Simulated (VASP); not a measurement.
# CdSnTe2 (R-3m) in VASP: single point with r2SCAN

Aim: the single point of CdSnTe2 with r2SCAN.

Program: VASP 6.6.1. These are calculated values, not measurements. Logs are shortened: lines on timing, memory, paths and dates and some standing lists are left out, and cuts for length are marked.

**1. The cell of the first run**

It takes space group R-3m (No. 166, trigonal). Conventional cell: a = 4.484 Å, b = 4.484 Å, c = 21.323 Å, α = 90.00°, β = 90.00°, γ = 120.00°. Cd (site symmetry -3m) has 6 Te at 3.09 Å within 4.1 Å. Within 4.2 Å of Sn (site symmetry -3m) lie 6 Te at 3.19 Å. Te (site symmetry 3m) has 3 Cd at 3.09 Å and 3 Sn at 3.19 Å and 3 Te at 4.25 Å within 4.3 Å.

**2. Single point, r2SCAN**

POSCAR

```
CdSnTe2
1.0
    2.2419870000      1.2944117980      7.1076176667
   -2.2419870000      1.2944117980      7.1076176667
    0.0000000000     -2.5888235959      7.1076176667
Cd Sn Te
1 1 2
Direct
    0.0000000000      0.0000000000      0.0000000000
    0.5000000000      0.5000000000      0.5000000000
    0.7455980000      0.7455980000      0.7455980000
    0.2544020000      0.2544020000      0.2544020000
```

INCAR.step1

```
SYSTEM = CdSnTe2
PREC = Accurate
ENCUT = 550
ISMEAR = -1
SIGMA = 0.02
LREAL = .FALSE.
LASPH = .TRUE.
NELM = 120
NBANDS = 27
GGA = PE
ALGO = Normal
EDIFF = 1E-5
LWAVE = .TRUE.
LCHARG = .FALSE.
GGA_COMPAT = .FALSE.
```

INCAR.step2

```
SYSTEM = CdSnTe2
PREC = Accurate
ENCUT = 550
EDIFF = 1E-6
ISMEAR = -1
SIGMA = 0.02
LREAL = .FALSE.
LASPH = .TRUE.
NELM = 120
ALGO = Normal
ISIF = 2
LWAVE = .FALSE.
LCHARG = .TRUE.
METAGGA = R2SCAN
LMIXTAU = .TRUE.
LELF = .TRUE.
LVHAR = .TRUE.
NBANDS = 27
ISTART = 1
GGA_COMPAT = .FALSE.
```

KPOINTS

```
regular mesh
0
G
  6 6 6
  0 0 0
```

Potentials or basis: VASP PAW PBE potentials, release 64 (Cd, Sn_d, Te).

Command:

```sh
> cat potpaw_PBE.64/Cd/POTCAR potpaw_PBE.64/Sn_d/POTCAR potpaw_PBE.64/Te/POTCAR > POTCAR
> cp INCAR.step1 INCAR
> mpirun -np 1 vasp_std > vasp.out
> cp INCAR.step2 INCAR
> mpirun -np 1 vasp_std > vasp.out
```

OUTCAR:

```text
SYSTEM = CdSnTe2
   PREC = Accurate
   ENCUT = 550
   EDIFF = 1E-6
   ISMEAR = -1
   LREAL = .FALSE.
   LASPH = .TRUE.
   NELM = 120
   ISIF = 2
   METAGGA = R2SCAN
   ISTART = 1

 ion  position               nearest neighbor table
   1  0.000  0.000  0.000-   3 3.09   4 3.09   3 3.09   3 3.09   4 3.09   4 3.09
   2  0.500  0.500  0.500-   4 3.19   3 3.19   4 3.19   4 3.19   3 3.19   3 3.19
   3  0.746  0.746  0.746-   1 3.09   1 3.09   1 3.09   2 3.19   2 3.19   2 3.19
   4  0.254  0.254  0.254-   1 3.09   1 3.09   1 3.09   2 3.19   2 3.19   2 3.19

  LATTYP: Found a trigonal (rhomboedric) cell.
 ALAT       =     7.5644058925
 COS(alpha) =     0.8243102086

  Lattice vectors:

 A1 = (   2.2419870000,   1.2944117980,   7.1076176667)
 A2 = (  -2.2419870000,   1.2944117980,   7.1076176667)
 A3 = (   0.0000000000,  -2.5888235959,   7.1076176667)

Analysis of symmetry for initial positions (statically):
=====================================================================
 Subroutine PRICEL returns:
 Original cell was already a primitive cell.

 Routine SETGRP: Setting up the symmetry group for a
 trigonal (rhombohedral) supercell.

 Subroutine GETGRP returns: Found 12 space group operations
 (whereof 12 operations were pure point group operations)
 out of a pool of 12 trial point group operations.

The static configuration has the point symmetry D_3d.

Analysis of symmetry for dynamics (positions and initial velocities):
=====================================================================
 Subroutine PRICEL returns:
 Original cell was already a primitive cell.

 Routine SETGRP: Setting up the symmetry group for a
 trigonal (rhombohedral) supercell.

 Subroutine GETGRP returns: Found 12 space group operations
 (whereof 12 operations were pure point group operations)
 out of a pool of 12 trial point group operations.

The dynamic configuration has the point symmetry D_3d.

 Subroutine INISYM returns: Found 12 space group operations
 (whereof 12 operations are pure point group operations),
 and found     1 'primitive' translations

----------------------------------------------------------------------------------------

                                     Primitive cell

  volume of cell :     123.7602

  direct lattice vectors                    reciprocal lattice vectors
     2.241987000  1.294411798  7.107617667     0.223016458  0.128758612  0.046898039
    -2.241987000  1.294411798  7.107617667    -0.223016458  0.128758612  0.046898039
     0.000000000 -2.588823596  7.107617667     0.000000000 -0.257517224  0.046898039

  length of vectors
     7.564405893  7.564405893  7.564405893     0.261752836  0.261752836  0.261752836

  position of ions in fractional coordinates (direct lattice)
     0.000000000  0.000000000  0.000000000
     0.500000000  0.500000000  0.500000000
     0.745598000  0.745598000  0.745598000
     0.254402000  0.254402000  0.254402000

  ion indices of the primitive-cell ions
   primitive index   ion index
                 1           1
                 2           2
                 3           3
                 4           4

----------------------------------------------------------------------------------------

 KPOINTS: regular mesh

Automatic generation of k-mesh.
 Grid dimensions read from file:
 generate k-points for:    6    6    6

 Generating k-lattice:

  Cartesian coordinates                     Fractional coordinates (reciprocal lattice)
     0.037169410  0.021459769  0.007816340     0.166666667  0.000000000  0.000000000
    -0.037169410  0.021459769  0.007816340     0.000000000  0.166666667  0.000000000
     0.000000000 -0.042919537  0.007816340    -0.000000000 -0.000000000  0.166666667

  Length of vectors
     0.043625473  0.043625473  0.043625473

  Shift w.r.t. Gamma in fractional coordinates (k-lattice)
     0.000000000  0.000000000  0.000000000

 Subroutine IBZKPT returns following result:
 ===========================================

 Found     32 irreducible k-points:

 Following reciprocal coordinates:
            Coordinates               Weight
  0.000000  0.000000  0.000000      1.000000
  0.166667  0.000000  0.000000      6.000000
  0.333333  0.000000  0.000000      6.000000
  0.500000  0.000000  0.000000      3.000000
  0.166667  0.166667  0.000000      6.000000
  0.333333  0.166667 -0.000000     12.000000
[... 16 lines left out ...]
  0.500000  0.500000  0.166667      6.000000
 -0.333333  0.500000  0.166667     12.000000
 [... further k-points ...]
   k-points           NKPTS =     32   k-points in BZ     NKDIM =     32   number of bands    NBANDS=     27
   number of dos      NEDOS =    301   number of ions     NIONS =      4
   total plane-waves  NPLWV = 216000
   dimension x,y,z NGX =    60 NGY =   60 NGZ =   60
   dimension x,y,z NGXF=   120 NGYF=  120 NGZF=  120
   ions per type =               1   1   2
   NGX,Y,Z   is equivalent  to a cutoff of  13.19, 13.19, 13.19 a.u.
   NGXF,Y,Z  is equivalent  to a cutoff of  26.37, 26.37, 26.37 a.u.
 SYSTEM =  CdSnTe2
   PREC   = accura    normal or accurate (medium, high low for compatibility)
   ISTART =      1    job   : 0-new  1-cont  2-samecut
   ICHARG =      0    charge: 1-file 2-atom 10-const
   ISPIN  =      1    spin polarized calculation?
   LNONCOLLINEAR =      F non collinear calculations
   LSORBIT =      F    spin-orbit coupling
   LASPH  =      T    aspherical Exc in radial PAW
   ENCUT  =  550.0 eV  40.42 Ry    6.36 a.u.  14.46 14.46 14.46*2*pi/ulx,y,z
   NELM   =    120;   NELMIN=  2; NELMDL=  0     # of ELM steps
   EDIFF  = 0.1E-05   stopping-criterion for ELM
   LREAL  =      F    real-space projection
   EDIFFG = 0.1E-04   stopping-criterion for IOM
   NSW    =      0    number of steps for IOM
   IBRION =     -1    ionic relax: 0-MD 1-quasi-New 2-CG
   NFREE  =      0    steps in history (QN), initial steepest desc. (CG)
   ISIF   =      2    stress and relaxation
   ISYM   =      2    0-nonsym 1-usesym 2-fastsym
   POTIM  = 0.5000    time-step for ionic-motion
   TEBEG  =    0.0;   TEEND  =   0.0 temperature during run
   PSTRESS=    0.0 pullay stress
   NELECT =      38.0000    total number of electrons
   NUPDOWN=      -1.0000    fix difference up-down
   EMIN   =  10.00;   EMAX   =-10.00  energy-range for DOS
   EFERMI =   0.00;   METHOD = LEGACY
   ISMEAR =    -1;   SIGMA  =   0.02  broadening in eV -4-tet -1-fermi 0-gaus
   EFERMI_NEDOS =   21; number of points for ismear=-14 and -15
   IALGO  =     38    algorithm
   IMIX   =      4    mixing-type and parameters
     AMIX     =   0.40;   BMIX     =  1.00
     AMIX_MAG =   1.60;   BMIX_MAG =  1.00
  volume/ion in A,a.u.               =      30.94       208.79
  Fermi-wavevector in a.u.,A,eV,Ry     =   1.104441  2.087090 16.596241  1.219789
  Thomas-Fermi vector in A             =   2.240914
   LORBIT       =      0    0 simple, 1 ext, 2 COOP (PROOUT), +10 PAW based schemes
   METAGGA = R2SCAN    functional components
   LHFCALC =     F    Hartree Fock is set to
   AEXX    =    0.0000 exact exchange contribution
   IVDW    =     0    specifies the selected vdW correction
   LEPSILON=     F    determine dielectric tensor
   LRPA    =     F    only Hartree local field effects (RPA)
 non-spin polarized calculation
  energy-cutoff  :      550.00
  volume of cell :      123.76
 maximum number of plane-waves:      3657
 NGX is ok and might be reduce to    60
   NGX = 29   NGY = 29   NGZ = 29

 number of electron      38.0000003 magnetization

 Free energy of the ion-electron system (eV)
  ---------------------------------------------------
  ext. energy  EPLUGINS =         0.00000000
  ---------------------------------------------------
  free energy    TOTEN  =       -96.96504101 eV

  energy without entropy =      -96.96429532  energy(sigma->0) =      -96.96466816

 E-fermi :   5.1138     XC(G=0):  -9.9599

 val. band max:        5.0994920547   @ k =  -0.1667   0.1667   0.0000
 cond. band min:       5.2386716389   @ k =   0.5000   0.5000   0.5000
 fundamental gap:      0.1391795842
 Fermi energy:         5.1138494210

 k-point     1 :       0.0000    0.0000    0.0000
  band No.  band energies     occupation
      1     -17.2634      2.00000
      2     -17.2634      2.00000
      3     -17.2526      2.00000
      4     -17.2508      2.00000
      5     -17.2508      2.00000
      6      -7.4538      2.00000
[... 19 lines left out ...]
     26      11.1299      0.00000
     27      11.1322      0.00000

 k-point     2 :       0.1667    0.0000    0.0000
  band No.  band energies     occupation
      1     -17.2654      2.00000
      2     -17.2626      2.00000
      3     -17.2519      2.00000
      4     -17.2507      2.00000
      5     -17.2498      2.00000
      6      -7.2530      2.00000
[... 19 lines left out ...]
     26      10.6508      0.00000
     27      11.0519      0.00000

 k-point     3 :       0.3333    0.0000    0.0000
  band No.  band energies     occupation
      1     -17.2696      2.00000
      2     -17.2615      2.00000
      3     -17.2528      2.00000
      4     -17.2482      2.00000
      5     -17.2472      2.00000
      6      -6.7564      2.00000
[... 19 lines left out ...]
     26      11.0258      0.00000
     27      11.9533      0.00000

 k-point     4 :       0.5000    0.0000    0.0000
  band No.  band energies     occupation
      1     -17.2717      2.00000
      2     -17.2613      2.00000
      3     -17.2534      2.00000
      4     -17.2468      2.00000
      5     -17.2457      2.00000
      6      -6.4034      2.00000
[... 19 lines left out ...]
     26      11.0817      0.00000
     27      11.5368      0.00000
[... 516 lines left out ...]
      4     -17.2481      2.00000
      5     -17.2463      2.00000
      6      -6.4063      2.00000
[... 19 lines left out ...]
     26      12.3959      0.00000
     27      12.9596      0.00000

 k-point    23 :       0.5000    0.5000    0.1667
  band No.  band energies     occupation
      1     -17.2696      2.00000
      2     -17.2615      2.00000
      3     -17.2528      2.00000
      4     -17.2482      2.00000
      5     -17.2472      2.00000
      6      -6.5740      2.00000
[... 19 lines left out ...]
     26      11.7120      0.00000
     27      11.8979      0.00000

 k-point    24 :      -0.3333    0.5000    0.1667
  band No.  band energies     occupation
      1     -17.2698      2.00000
      2     -17.2629      2.00000
      3     -17.2518      2.00000
      4     -17.2481      2.00000
      5     -17.2463      2.00000
      6      -6.3558      2.00000
[... 19 lines left out ...]
     26      11.6643      0.00000
     27      11.8595      0.00000

 [... further k-points ...]
[... 5 lines left out ...]
  --------------------------------------------------------------------------------------
  -------------------------------------------------------------------------------------
  Total       -0.9055484     -0.9055484     -0.6130267      0.0000000     -0.0000000     -0.0000000
  in kB      -11.7230710    -11.7230710     -7.9361361      0.0000000     -0.0000000     -0.0000000
  external PRESSURE =     -10.4607594 kB  Pullay stress =       0.0000000 kB

 VOLUME and BASIS-vectors are now :
 -----------------------------------------------------------------------------
  energy-cutoff  :      550.00
  volume of cell :      123.76
      direct lattice vectors                 reciprocal lattice vectors
     2.241987000  1.294411798  7.107617667     0.223016458  0.128758612  0.046898039
    -2.241987000  1.294411798  7.107617667    -0.223016458  0.128758612  0.046898039
     0.000000000 -2.588823596  7.107617667     0.000000000 -0.257517224  0.046898039

 POSITION                                       TOTAL-FORCE (eV/Angst)
 -----------------------------------------------------------------------------------
      0.00000      0.00000      0.00000         0.000000      0.000000      0.000000
      0.00000      0.00000     10.66143         0.000000      0.000000      0.000000
      0.00000      0.00000     15.89828         0.000000     -0.000000     -0.000973
      0.00000      0.00000      5.42458         0.000000      0.000000      0.000973
 -----------------------------------------------------------------------------------
    total drift:                                0.000000      0.000000      0.000000

  FREE ENERGIE OF THE ION-ELECTRON SYSTEM (eV)
  ---------------------------------------------------
  free  energy   TOTEN  =       -96.9650410117 eV

  energy  without entropy=      -96.9642953155  energy(sigma->0) =      -96.96466816
```

It took 32 min on 1 thread of AMD EPYC 7R43 (Zen 3), shared host; peak memory 0.53 GiB.

Results:

```
Free energy            : -96.9650 eV
Pressure               : -1.0 GPa
Band gap on the k mesh : zero (bands 19 and 20 overlap by 0.41 eV)
```

Stress tensor (GPa, compression positive):
```
-1.17  0.00  0.00
 0.00 -1.17  0.00
 0.00  0.00 -0.79
```

Levels at points of the mesh, in eV from the Fermi level:
```csv
k point,band 16,band 17,band 18,band 19,band 20,band 21,band 22,band 23
"(0.00, 0.00, 0.00)",-1.60,-1.44,-1.21,-1.21,1.38,1.68,1.68,2.65
"(0.50, 0.00, 0.00)",-3.22,-2.49,-2.32,-1.33,-0.28,3.39,3.73,4.33
"(0.50, 0.50, 0.00)",-3.18,-3.00,-1.12,-1.05,1.48,1.88,2.14,2.78
"(0.50, 0.50, 0.50)",-1.51,-1.39,-1.39,0.12,0.92,2.25,2.25,3.65
```

Caveat: semilocal functionals underestimate gaps, so a narrow gap can read as zero; the PAW data sets were made with another functional, which shifts forces and pressure a little; spin-orbit coupling is left out, which moves the levels of the heavy elements.
